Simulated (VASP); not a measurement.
# MgSi15C15 (a cell with a defect) in VASP: single point with PBE

Aim: the single point of MgSi15C15 (a cell with a defect) with PBE.

Program: VASP 6.6.1. These are calculated values, not measurements. Logs are shortened: lines on timing, memory, paths and dates and some standing lists are left out, and cuts for length are marked.

## 1. The cell of the first run

The cell holds a defect, 31 atoms: a = 6.188 Å, b = 6.188 Å, c = 10.129 Å, α = 90.00°, β = 90.00°, γ = 120.00°.

## 2. Single point, PBE

Contents of INCAR:

```
ALGO = Normal
EDIFF = 1E-6
ENCUT = 520
GGA = PE
GGA_COMPAT = F
ISIF = 2
ISMEAR = -1
LASPH = T
LCHARG = F
LREAL = Auto
LWAVE = F
NBANDS = 82
NELECT = 120.0
NELM = 120
PREC = Accurate
SIGMA = 0.01
```

Contents of KPOINTS:

```
Automatic mesh
0
Gamma
  1 1 1
  0.25 0.25 0.25
```

Contents of POSCAR:

```
MgSi15C15
1.0
    6.1879230300      0.0000000560      0.0000000000
   -3.0939615635      5.3588985120      0.0000000000
    0.0000000000      0.0000000000     10.1287833600
Si Mg C
15 1 15
Direct
    0.3423074677      0.1717156299      0.9395143606
    0.0024151254     -0.0029763701      0.7389646817
    0.0001217664      0.0031590356      0.1834651718
    0.3361646642      0.6668178846      0.9372397320
    0.1859771404      0.7993685046      0.4235564407
    0.0078301827      0.5055029332      0.6890119749
   -0.0030807976      0.4916040258      0.1854483883
    0.8341244428      0.1690548366      0.9403319833
    0.6714466937      0.3459383969      0.4326179333
    0.5009980895     -0.0025068598      0.6869333958
    0.5013705906      0.0070037066      0.1841139046
    0.8324912066      0.6583571258      0.9415808079
    0.6060036106      0.7999215915      0.4222788562
    0.5078552191      0.5097700902      0.6885439600
    0.4908497528      0.4926908837      0.1843594799
    0.1609235488      0.3145404597      0.4423010738
    0.3446196085      0.1729932311      0.7470917324
    0.1602966512      0.3277516773      0.2394670350
    0.0007908015     -0.0025639926     -0.0058948304
    0.3386327247      0.6687327498      0.7499543890
    0.1636645217      0.8334023763      0.2456604486
   -0.0117958996      0.5153432587      0.5070853816
    0.0032577183      0.5008259612     -0.0007692955
    0.8350120968      0.1679584524      0.7470230696
    0.6650194587      0.3369896499      0.2479731633
    0.5036094094      0.0129401811      0.4999748620
    0.5011754475      0.0005876288     -0.0011434900
    0.8348243325      0.6583624537      0.7539887349
    0.6628038805      0.8329699498      0.2442947624
    0.5375676755      0.5262140604      0.5069328514
    0.5021574153      0.5023447009     -0.0011155174
```

Potentials or basis: VASP PAW PBE potentials, release 64 (Si, Mg, C).

Started as:

```console
$ cat potpaw_PBE.64/Si/POTCAR potpaw_PBE.64/Mg/POTCAR potpaw_PBE.64/C/POTCAR > POTCAR
$ mpirun -np 1 vasp_std > vasp.out
```

OUTCAR:

```text
EDIFF = 1E-6
   ENCUT = 520
   GGA = PE
   ISIF = 2
   ISMEAR = -1
   LASPH = T
   LREAL = Auto
   NELECT = 120.0
   NELM = 120
   PREC = Accurate

 ion  position               nearest neighbor table
   1  0.342  0.172  0.940-  27 1.87  31 1.87  19 1.91  17 1.95   2 2.73  15 3.02  12 3.02  11 3.02
                             8 3.05   3 3.08   4 3.08   4 3.11  10 3.12  14 3.12   8 3.14
   2  0.002  0.997  0.739-  24 1.81  28 1.82  17 1.84  19 2.58   1 2.73   8 2.74  12 2.74  14 3.08
                             6 3.10  10 3.13  10 3.15
   3  0.000  0.003  0.183-  18 1.83  21 1.89  29 1.91  19 1.92   7 3.03  15 3.03   8 3.04  12 3.07
                             1 3.08  11 3.09  11 3.10  16 3.11
   4  0.336  0.667  0.937-  31 1.88  23 1.89  27 1.89  20 1.90  15 3.06   6 3.07  14 3.07   1 3.08
                            12 3.09  10 3.09   8 3.09  11 3.09   8 3.09  12 3.10   7 3.10   1 3.11
   5  0.186  0.799  0.424-  22 1.78  21 1.83  26 1.90  13 2.60   7 2.93  16 2.93  11 2.97   9 3.01
                             6 3.12  16 3.27
   6  0.008  0.506  0.689-  22 1.85  28 1.87  20 1.88  24 1.90  10 3.05   4 3.07  14 3.08   2 3.10
                            12 3.11  14 3.11  16 3.11   8 3.12   5 3.12  10 3.14
   7  0.997  0.492  0.185-  18 1.84  23 1.89  25 1.89  21 1.93   5 2.93   8 3.03   3 3.03  11 3.03
                            12 3.04   9 3.05  15 3.05   4 3.10  15 3.13  16 3.18
   8  0.834  0.169  0.940-  23 1.88  27 1.88  19 1.89  24 1.96   2 2.74   7 3.03  12 3.03   3 3.04
                            11 3.05   1 3.05   4 3.09   4 3.09   6 3.12  10 3.13   1 3.14
   9  0.671  0.346  0.433-  30 1.85  22 1.86  25 1.87  26 1.91   5 3.01  13 3.03   7 3.05  15 3.07
                            16 3.07  11 3.10  14 3.13  16 3.13
  10  0.501  0.997  0.687-  20 1.87  17 1.88  24 1.89  26 1.90  14 3.04   6 3.05   4 3.09   1 3.12
                             8 3.13   2 3.13   6 3.14  13 3.15   2 3.15
  11  0.501  0.007  0.184-  27 1.88  25 1.88  29 1.90  21 1.91  13 2.95   5 2.97   1 3.02   7 3.03
                            15 3.04   8 3.05   3 3.09   4 3.09   3 3.10   9 3.10
  12  0.832  0.658  0.942-  23 1.85  31 1.86  19 1.89  28 1.90   2 2.74   1 3.02   8 3.03   7 3.04
                            15 3.07   3 3.07   4 3.09   4 3.10  14 3.10   6 3.11
  13  0.606  0.800  0.422-  30 1.75  29 1.83  26 1.90   5 2.60  16 2.89  15 2.93  11 2.95   9 3.03
                            14 3.13  10 3.15  16 3.32
  14  0.508  0.510  0.689-  30 1.85  20 1.87  28 1.88  17 1.90  10 3.04   4 3.07   2 3.08   6 3.08
                            12 3.10   6 3.11  16 3.11   1 3.12  13 3.13   9 3.13
  15  0.491  0.493  0.184-  18 1.86  31 1.88  25 1.88  29 1.92  13 2.93   1 3.02   3 3.03  11 3.04
                             7 3.05   4 3.06  12 3.07   9 3.07   7 3.13  16 3.16
  16  0.161  0.315  0.442-  18 2.06  22 2.11  30 2.13  13 2.89   5 2.93   9 3.07   6 3.11   3 3.11
                            14 3.11   9 3.13  15 3.16   7 3.18   5 3.27  13 3.32
  17  0.345  0.173  0.747-   2 1.84  10 1.88  14 1.90   1 1.95
  18  0.160  0.328  0.239-   3 1.83   7 1.84  15 1.86  16 2.06
  19  0.001  0.997  0.994-   8 1.89  12 1.89   1 1.91   3 1.92   2 2.58
  20  0.339  0.669  0.750-  14 1.87  10 1.87   6 1.88   4 1.90
  21  0.164  0.833  0.246-   5 1.83   3 1.89  11 1.91   7 1.93
  22  0.988  0.515  0.507-   5 1.78   6 1.85   9 1.86  16 2.11
  23  0.003  0.501  0.999-  12 1.85   8 1.88   7 1.89   4 1.89
  24  0.835  0.168  0.747-   2 1.81  10 1.89   6 1.90   8 1.96
  25  0.665  0.337  0.248-   9 1.87  15 1.88  11 1.88   7 1.89
  26  0.504  0.013  0.500-  13 1.90  10 1.90   5 1.90   9 1.91
  27  0.501  0.001  0.999-   1 1.87  11 1.88   8 1.88   4 1.89
  28  0.835  0.658  0.754-   2 1.82   6 1.87  14 1.88  12 1.90
  29  0.663  0.833  0.244-  13 1.83  11 1.90   3 1.91  15 1.92
  30  0.538  0.526  0.507-  13 1.75  14 1.85   9 1.85  16 2.13
  31  0.502  0.502  0.999-  12 1.86   1 1.87   4 1.88  15 1.88

  LATTYP: Found a hexagonal cell.
 ALAT       =     6.1879230300
 C/A-ratio  =     1.6368631786

  Lattice vectors:

 A1 = (   6.1879230300,   0.0000000560,   0.0000000000)
 A2 = (  -3.0939615635,   5.3588985120,   0.0000000000)
 A3 = (   0.0000000000,   0.0000000000,  10.1287833600)

Analysis of symmetry for initial positions (statically):
=====================================================================
 Subroutine PRICEL returns:
 Original cell was already a primitive cell.

 Routine SETGRP: Setting up the symmetry group for a
 hexagonal supercell.

 Subroutine GETGRP returns: Found  1 space group operations
 (whereof  1 operations were pure point group operations)
 out of a pool of 24 trial point group operations.

The static configuration has the point symmetry C_1 .

Analysis of symmetry for dynamics (positions and initial velocities):
=====================================================================
 Subroutine PRICEL returns:
 Original cell was already a primitive cell.
[... 106 lines left out ...]
     0.161605112  0.093302757  0.000000000     1.000000000  0.000000000  0.000000000
    -0.000000002  0.186605511  0.000000000     0.000000000  1.000000000  0.000000000
     0.000000000  0.000000000  0.098728541     0.000000000  0.000000000  1.000000000

  Length of vectors
     0.186605511  0.186605511  0.098728541

  Shift w.r.t. Gamma in fractional coordinates (k-lattice)
     0.250000000  0.250000000  0.250000000

 Subroutine IBZKPT returns following result:
 ===========================================

 Found      6 irreducible k-points:

 Following reciprocal coordinates:
            Coordinates               Weight
  0.250000  0.250000  0.250000      2.000000
 -0.250000  0.500000  0.250000      2.000000
  0.500000  0.250000  0.250000      2.000000
 -0.250000 -0.250000  0.250000      2.000000
  0.250000  0.500000  0.250000      2.000000
  0.500000 -0.250000  0.250000      2.000000
   k-points           NKPTS =      6   k-points in BZ     NKDIM =      6   number of bands    NBANDS=     82
   number of dos      NEDOS =    301   number of ions     NIONS =     31
   total plane-waves  NPLWV = 184320
   dimension x,y,z NGX =    48 NGY =   48 NGZ =   80
   dimension x,y,z NGXF=    96 NGYF=   96 NGZF=  160
   ions per type =              15   1  15
   NGX,Y,Z   is equivalent  to a cutoff of  12.90, 12.90, 13.13 a.u.
   NGXF,Y,Z  is equivalent  to a cutoff of  25.79, 25.79, 26.26 a.u.
 SYSTEM =  unknown system
   PREC   = accura    normal or accurate (medium, high low for compatibility)
   ISTART =      0    job   : 0-new  1-cont  2-samecut
   ICHARG =      2    charge: 1-file 2-atom 10-const
   ISPIN  =      1    spin polarized calculation?
   LNONCOLLINEAR =      F non collinear calculations
   LSORBIT =      F    spin-orbit coupling
   LASPH  =      T    aspherical Exc in radial PAW
   ENCUT  =  520.0 eV  38.22 Ry    6.18 a.u.  11.51 11.51 18.83*2*pi/ulx,y,z
   NELM   =    120;   NELMIN=  2; NELMDL= -5     # of ELM steps
   EDIFF  = 0.1E-05   stopping-criterion for ELM
   LREAL  =      T    real-space projection
   EDIFFG = 0.1E-04   stopping-criterion for IOM
   NSW    =      0    number of steps for IOM
   IBRION =     -1    ionic relax: 0-MD 1-quasi-New 2-CG
   NFREE  =      0    steps in history (QN), initial steepest desc. (CG)
   ISIF   =      2    stress and relaxation
   ISYM   =      2    0-nonsym 1-usesym 2-fastsym
   POTIM  = 0.5000    time-step for ionic-motion
   TEBEG  =    0.0;   TEEND  =   0.0 temperature during run
   PSTRESS=    0.0 pullay stress
   NELECT =     120.0000    total number of electrons
   NUPDOWN=      -1.0000    fix difference up-down
   EMIN   =  10.00;   EMAX   =-10.00  energy-range for DOS
   EFERMI =   0.00;   METHOD = LEGACY
   ISMEAR =    -1;   SIGMA  =   0.01  broadening in eV -4-tet -1-fermi 0-gaus
   EFERMI_NEDOS =   21; number of points for ismear=-14 and -15
   IALGO  =     38    algorithm
   IMIX   =      4    mixing-type and parameters
     AMIX     =   0.40;   BMIX     =  1.00
     AMIX_MAG =   1.60;   BMIX_MAG =  1.00
  volume/ion in A,a.u.               =      10.83        73.12
  Fermi-wavevector in a.u.,A,eV,Ry     =   1.161652  2.195204 18.360180  1.349435
  Thomas-Fermi vector in A             =   2.298222
   LORBIT       =      0    0 simple, 1 ext, 2 COOP (PROOUT), +10 PAW based schemes
   GGA     = PE    functional components
   LHFCALC =     F    Hartree Fock is set to
   AEXX    =    0.0000 exact exchange contribution
   IVDW    =     0    specifies the selected vdW correction
   LEPSILON=     F    determine dielectric tensor
   LRPA    =     F    only Hartree local field effects (RPA)
 non-spin polarized calculation
  energy-cutoff  :      520.00
  volume of cell :      335.88
 maximum number of plane-waves:      9024
 NGX is ok and might be reduce to    48
   NGX = 23   NGY = 23   NGZ = 37

 number of electron     120.0000000 magnetization

 Free energy of the ion-electron system (eV)
  ---------------------------------------------------
  ext. energy  EPLUGINS =         0.00000000
  ---------------------------------------------------
  free energy    TOTEN  =      -243.96191133 eV

  energy without entropy =     -243.96191133  energy(sigma->0) =     -243.96191133

 E-fermi :   7.6619     XC(G=0): -11.0253

 val. band max:        7.4073133162   @ k =   0.2500   0.5000   0.2500
 cond. band min:       8.2160802683   @ k =   0.2500   0.2500   0.2500
 fundamental gap:      0.8087669521
 Fermi energy:         7.6619312229

 k-point     1 :       0.2500    0.2500    0.2500
  band No.  band energies     occupation
      1      -6.9306      2.00000
      2      -6.3686      2.00000
      3      -5.9791      2.00000
      4      -5.8373      2.00000
      5      -5.4093      2.00000
      6      -5.3352      2.00000
[... 439 lines left out ...]
     71      12.7592      0.00000
     72      12.8973      0.00000
 [bands above 72 left out]

------------------------ aborting loop because EDIFF is reached ----------------------------------------

  FORCE on cell =-STRESS in cart. coord.  units (eV):
  Direction    XX          YY          ZZ          XY          YZ          ZX
  --------------------------------------------------------------------------------------
  -------------------------------------------------------------------------------------
  Total      -11.9915593    -21.0667610     -5.1875602     -1.5886505      2.1364755      0.9419724
  in kB      -57.2016456   -100.4918015    -24.7454875     -7.5781158     10.1913278      4.4933580
  external PRESSURE =     -60.8129782 kB  Pullay stress =       0.0000000 kB

 VOLUME and BASIS-vectors are now :
 -----------------------------------------------------------------------------
  energy-cutoff  :      520.00
  volume of cell :      335.88
      direct lattice vectors                 reciprocal lattice vectors
     6.187923030  0.000000056  0.000000000     0.161605112  0.093302757  0.000000000
    -3.093961564  5.358898512  0.000000000    -0.000000002  0.186605511  0.000000000
     0.000000000  0.000000000 10.128783360     0.000000000  0.000000000  0.098728541

 POSITION                                       TOTAL-FORCE (eV/Angst)
 -----------------------------------------------------------------------------------
      1.58689      0.92021      9.51614        -0.118937      0.002690      0.006556
     -3.06981      5.34295      7.48481         0.254669     -0.127665     -0.026477
     -0.00902      0.01693      1.85828        -0.104124     -0.064164      0.055255
      0.01705      3.57341      9.49310        -0.138157      0.085552     -0.040709
     -1.32240      4.28373      4.29011         0.185607     -0.127184      0.266890
     -1.51555      2.70894      6.97885         0.066731     -0.048435     -0.065738
[... 23 lines left out ...]
      1.69834      2.81993      5.13461         0.043702     -0.267419      0.071480
      1.55308      2.69201     10.11748         0.021072     -0.074116      0.033088
 -----------------------------------------------------------------------------------
    total drift:                               -0.001977     -0.021906      0.016971

  FREE ENERGIE OF THE ION-ELECTRON SYSTEM (eV)
  ---------------------------------------------------
  free  energy   TOTEN  =      -243.9619113302 eV

  energy  without entropy=     -243.9619113302  energy(sigma->0) =     -243.96191133
```

It took 6.9 min on 1 thread of Intel Xeon (Emerald Rapids), shared host; peak memory 0.48 GiB.

What came out:

```yaml
Free_energy: -243.9619 eV
Largest_force: 0.396 eV/Å
```

Forces in eV/Å, atoms in the order of the input:
```
Si  -0.119  0.003  0.007
Si   0.255 -0.128 -0.026
Si  -0.104 -0.064  0.055
Si  -0.138  0.086 -0.041
Si   0.186 -0.127  0.267
Si   0.067 -0.048 -0.066
Si  -0.215  0.192 -0.105
Si  -0.157  0.090 -0.084
Si   0.197 -0.113  0.059
Si   0.085 -0.025 -0.065
Si  -0.064  0.044  0.027
Si  -0.102  0.090 -0.082
Si  -0.073  0.331 -0.014
Si   0.068 -0.053  0.012
Si   0.029  0.051  0.026
Mg   0.020 -0.041  0.056
C   -0.169 -0.027 -0.002
C    0.293 -0.245 -0.105
C    0.117 -0.021  0.039
C   -0.169  0.065  0.058
C    0.075 -0.138 -0.065
C   -0.178  0.313 -0.158
C    0.104 -0.027  0.048
C   -0.275  0.260  0.014
C    0.124 -0.114 -0.052
C   -0.008 -0.038 -0.104
C    0.093 -0.087  0.003
C   -0.155  0.159  0.157
C    0.149 -0.043  0.036
C    0.044 -0.267  0.071
C    0.021 -0.074  0.033
```

Caveat: the k points lie up to 0.59 Å⁻¹ apart; the cell carries a net charge on a neutralising background, which shifts energy and pressure; the cell is charged against a uniform background, so pressure and absolute levels hang on convention.
